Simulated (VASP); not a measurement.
# Lattice vibrations of EuF2, part 2 of 5

Aim: the phonon dispersion and thermal properties of EuF2. The start is a cell from a database of measured crystal structures.

VASP 6.6.1; PBEsol, 4f electrons in the core; plane waves and PAW (Eu_2, F).

Still holding for the runs below: The data set Eu_2 holds the 4f electrons frozen in the core, so no f bands or f moments appear.

So far. Step 2 (Relax the host): An edge changed by 6 % against the database cell. Step 3 (Relax the host again, on a new basis): The start already met the threshold, so nothing moved. The relaxed cell has a = 5.474 Å (conventional setting).

The database entry behind the starting cell differs from later determinations by our own check (about 0.8 % short), so it need not match the best structure at ambient conditions.

## Step 4: Tight relaxation

Force constants are second derivatives, so residual forces and stress must first be far smaller than in an ordinary relaxation. Mesh and cutoff differ from the relaxation before, which can move the cell too.

INCAR reads:

```
SYSTEM = EuF2
PREC = Accurate
ENCUT = 480
EDIFF = 1E-08
NELM = 120
ISMEAR = 0
SIGMA = 0.05
LREAL = .FALSE.
ALGO = Fast
GGA = PS
NBANDS = 17
LORBIT = 11
LWAVE = .FALSE.
LCHARG = .FALSE.
KPAR = 4
IBRION = 1
NSW = 30
ISIF = 3
EDIFFG = -0.002
POTIM = 0.4
```

POSCAR reads:

```
EuF2
1.0
    0.0000000000      2.7370455277      2.7370455277
    2.7370455277      0.0000000000      2.7370455277
    2.7370455277      2.7370455277      0.0000000000
Eu F
1 2
Direct
    0.0000000000      0.0000000000      0.0000000000
    0.7500000000      0.7500000000      0.7500000000
    0.2500000000      0.2500000000      0.2500000000
```

KPOINTS reads:

```
Automatic mesh
0
Gamma
8 8 8
0 0 0
```

The projector-augmented-wave data sets are Eu_2 and F (PBE family, release 64).

Command:

```
mpirun -np 4 vasp_std
```

What it wrote:

```text
[... set-up lines as in an earlier step ...]
 entering main loop
       N       E                     dE             d eps       ncg     rms          rms(c)
DAV:   1     0.207897804336E+03    0.20790E+03   -0.10011E+04  1034   0.120E+03
DAV:   2    -0.591373737330E+01   -0.21381E+03   -0.20551E+03  1507   0.382E+02
DAV:   3    -0.201227990587E+02   -0.14209E+02   -0.14120E+02  1420   0.106E+02
DAV:   4    -0.203548603784E+02   -0.23206E+00   -0.23161E+00  1367   0.134E+01
DAV:   5    -0.203610933658E+02   -0.62330E-02   -0.62326E-02  1523   0.174E+00    0.192E+01
RMM:   6    -0.192470536240E+02    0.11140E+01   -0.35114E+00  1272   0.132E+01    0.137E+01
RMM:   7    -0.192505891829E+02   -0.35356E-02   -0.12565E-01  1266   0.219E+00    0.762E+00
RMM:   8    -0.192618314304E+02   -0.11242E-01   -0.43673E-02  1264   0.229E+00    0.860E-01
RMM:   9    -0.192601654912E+02    0.16659E-02   -0.38272E-03  1271   0.509E-01    0.249E-01
RMM:  10    -0.192619649419E+02   -0.17995E-02   -0.46375E-03  1244   0.510E-01    0.140E-01
RMM:  11    -0.192618681590E+02    0.96783E-04   -0.28366E-04  1272   0.133E-01    0.202E-02
RMM:  12    -0.192618877705E+02   -0.19612E-04   -0.11622E-04  1262   0.871E-02    0.371E-02
RMM:  13    -0.192618807007E+02    0.70698E-05   -0.36515E-05  1270   0.435E-02    0.169E-03
RMM:  14    -0.192618808076E+02   -0.10688E-06   -0.11957E-06  1140   0.790E-03    0.212E-03
RMM:  15    -0.192618808653E+02   -0.57748E-07   -0.14840E-07   899   0.378E-03    0.577E-04
RMM:  16    -0.192618808712E+02   -0.58515E-08   -0.26868E-08   765   0.185E-03
   1 F= -.19261881E+02 E0= -.19261881E+02  d E =-.192619E+02
 BRION: g(F)=  0.383E-46 g(S)=  0.126E-02
 bond charge predicted
       N       E                     dE             d eps       ncg     rms          rms(c)
DAV:   1    -0.192714968304E+02   -0.96160E-02   -0.16302E-01  1683   0.365E+00    0.961E-01
RMM:   2    -0.192629938959E+02    0.85029E-02   -0.30616E-02  1256   0.137E+00    0.203E-01
RMM:   3    -0.192626292263E+02    0.36467E-03   -0.12563E-03  1213   0.337E-01    0.809E-02
RMM:   4    -0.192624502590E+02    0.17897E-03   -0.44637E-04  1254   0.179E-01    0.556E-02
RMM:   5    -0.192624458365E+02    0.44225E-05   -0.43758E-05  1283   0.579E-02    0.374E-02
RMM:   6    -0.192624482266E+02   -0.23901E-05   -0.15880E-05  1259   0.301E-02    0.101E-02
RMM:   7    -0.192624473012E+02    0.92540E-06   -0.12165E-06  1213   0.100E-02    0.506E-03
RMM:   8    -0.192624471759E+02    0.12521E-06   -0.33168E-07  1139   0.481E-03    0.994E-04
RMM:   9    -0.192624471618E+02    0.14099E-07   -0.61134E-08   926   0.264E-03    0.626E-04
RMM:  10    -0.192624471688E+02   -0.69435E-08   -0.15742E-08   717   0.207E-03
   2 F= -.19262447E+02 E0= -.19262447E+02  d E =-.566298E-03
 BRION: g(F)=  0.110E-45 g(S)=  0.161E-04 retain N=  1 mean eig= 0.90
 eig:   0.899
 bond charge predicted
       N       E                     dE             d eps       ncg     rms          rms(c)
DAV:   1    -0.192625521770E+02   -0.10502E-03   -0.17027E-03  1585   0.380E-01    0.973E-02
RMM:   2    -0.192624641152E+02    0.88062E-04   -0.31794E-04  1260   0.140E-01    0.207E-02
RMM:   3    -0.192624604235E+02    0.36918E-05   -0.12534E-05  1207   0.336E-02    0.848E-03
RMM:   4    -0.192624585463E+02    0.18771E-05   -0.45845E-06  1251   0.182E-02    0.567E-03
RMM:   5    -0.192624584316E+02    0.11472E-06   -0.42954E-07  1229   0.590E-03    0.388E-03
RMM:   6    -0.192624581457E+02    0.28591E-06   -0.18492E-07  1095   0.369E-03    0.101E-03
RMM:   7    -0.192624581736E+02   -0.27924E-07   -0.23964E-08   734   0.212E-03    0.601E-04
RMM:   8    -0.192624581724E+02    0.11705E-08   -0.42329E-09   664   0.127E-03
   3 F= -.19262458E+02 E0= -.19262458E+02  d E =-.110036E-04
 BRION: g(F)=  0.106E-46 g(S)=  0.306E-07 retain N=  1 mean eig= 0.86
 eig:   0.861
 reached required accuracy - stopping structural energy minimisation
```

Elapsed: 24 s, on 4 MPI ranks of AMD EPYC 7R43, shared host; peak memory 0.55 GiB; 93 s of CPU time.

OUTCAR, selected parts (step 4):

```text
The static configuration has the point symmetry O_h .

 Found     29 irreducible k-points:

   k-points           NKPTS =     29   k-points in BZ     NKDIM =     29   number of bands    NBANDS=     17

   dimension x,y,z NGX =    28 NGY =   28 NGZ =   28
   dimension x,y,z NGXF=    56 NGYF=   56 NGZF=   56

   ENCUT  =  480.0 eV  35.28 Ry    5.94 a.u.   6.91  6.91  6.91*2*pi/ulx,y,z

   NELECT =      22.0000    total number of electrons

 E-fermi :  -1.4014

 k-point     1 :       0.0000    0.0000    0.0000
  band No.  band energies     occupation
    ...
      7      -4.0338      2.00000
      8      -4.0338      2.00000
      9      -1.7073      2.00000
     10      -1.7073      2.00000
     11      -1.7073      2.00000
     12       5.9852      0.00000
     13       8.7547      0.00000
     14       8.7547      0.00000
     15      12.5441      0.00000
     16      12.5441      0.00000
    ...

 k-point     2 :       0.1250    0.0000    0.0000
  band No.  band energies     occupation
    ...
      7      -3.9318      2.00000
      8      -3.7860      2.00000
      9      -1.9074      2.00000
     10      -1.7628      2.00000
     11      -1.7628      2.00000
     12       6.4475      0.00000
     13       8.7906      0.00000
     14       8.7906      0.00000
     15      12.2937      0.00000
     16      12.5090      0.00000
    ...

  Total       -0.0008903     -0.0008903     -0.0008903     -0.0000000      0.0000000      0.0000000
  in kB       -0.0350025     -0.0350025     -0.0350025     -0.0000000      0.0000000      0.0000000
  external PRESSURE =      -0.0350025 kB  Pullay stress =       0.0000000 kB

  energy-cutoff  :      480.00
  volume of cell :       40.75
      direct lattice vectors                 reciprocal lattice vectors
    -0.000000000  2.731327586  2.731327586    -0.183061161  0.183061161  0.183061161
     2.731327586 -0.000000000  2.731327586     0.183061161 -0.183061161  0.183061161
     2.731327586  2.731327586 -0.000000000     0.183061161  0.183061161 -0.183061161

 POSITION                                       TOTAL-FORCE (eV/Angst)
 -----------------------------------------------------------------------------------
     -0.00000     -0.00000     -0.00000        -0.000000      0.000000     -0.000000
      4.09699      4.09699      4.09699        -0.000000     -0.000000      0.000000
      1.36566      1.36566      1.36566         0.000000      0.000000     -0.000000
 -----------------------------------------------------------------------------------
    total drift:                                0.000000      0.000000      0.000000

  FREE ENERGIE OF THE ION-ELECTRON SYSTEM (eV)
  ---------------------------------------------------
  free  energy   TOTEN  =       -19.2624581724 eV

  energy  without entropy=      -19.2624581724  energy(sigma->0) =      -19.26245817

 total charge
# of ion       s       p       d       tot
------------------------------------------
    1        0.310   6.937   0.990   8.236
    2        1.741   4.389   0.000   6.130
    3        1.741   4.389   0.000   6.130
--------------------------------------------------
tot          3.791  15.715   0.990  20.496

[... 4 parts as in an earlier step ...]

[... 6 further parts left out ...]
```

CONTCAR:

```
EuF2
   1.00000000000000
    -0.0000000000000000    2.7313275858749217    2.7313275858749217
     2.7313275858749217   -0.0000000000000000    2.7313275858749217
     2.7313275858749217    2.7313275858749217   -0.0000000000000000
  Eu              F
     1     2
Direct
    -0.0000000000000000   -0.0000000000000000   -0.0000000000000000
     0.7500000000000000    0.7500000000000000    0.7500000000000000
     0.2500000000000000    0.2500000000000000    0.2500000000000000
```

Step by step:

| step | energy less that of the first step (eV) | largest force (eV/Å) | pressure (GPa) | volume (Å³) |
| --- | --- | --- | --- | --- |
| 1 | 0.0000 | 0.0000 | -0.71 | 41.01 |
| 2 | -0.0006 | 0.0000 | 0.08 | 40.72 |
| 3 | -0.0006 | 0.0000 | 0.00 | 40.75 |

```
conventional cell, symmetrised  before  after  change
                         a (Å)   5.474  5.463  -0.2 %
                         b (Å)   5.474  5.463  -0.2 %
                         c (Å)   5.474  5.463  -0.2 %
              volume (Å³/atom)   13.67  13.58  -0.6 %
```

The relaxed structure:

```xyz
3
Lattice="0.0000 2.7313 2.7313 2.7313 0.0000 2.7313 2.7313 2.7313 0.0000" Properties=species:S:1:pos:R:3 pbc="T T T"
Eu    0.0000    0.0000    0.0000
F     4.0970    4.0970    4.0970
F     1.3657    1.3657    1.3657
```

Numbers from this step:

| Item | Value |
| --- | --- |
| electronic cycles | 34 |
| Fermi energy | -1.401 eV |
| pressure | -0.003500 GPa |
| gap on the k-mesh | 7.611 eV |
| least direct gap on the k-mesh | 7.692 eV |

The run ended after 3 ionic steps, 0.001 eV below its first step, once forces and stress met EDIFFG = -0.002.

[end of part 2 of 5]

[Lines on the potential files, build, host, timing and source positions are cut from VASP's logs without a mark.]

[Logs are printed without paths, hosts, clocks, repeated set-up lines and the standing remarks that a program may print on its own settings, such as how far it seeks lower states.]

[Hosts, paths, dates, database ids (printed as entryN), source tags and the programs' standing remarks are cut or masked in the printed files.]

[Runs that stopped without an error message from VASP are left out.]
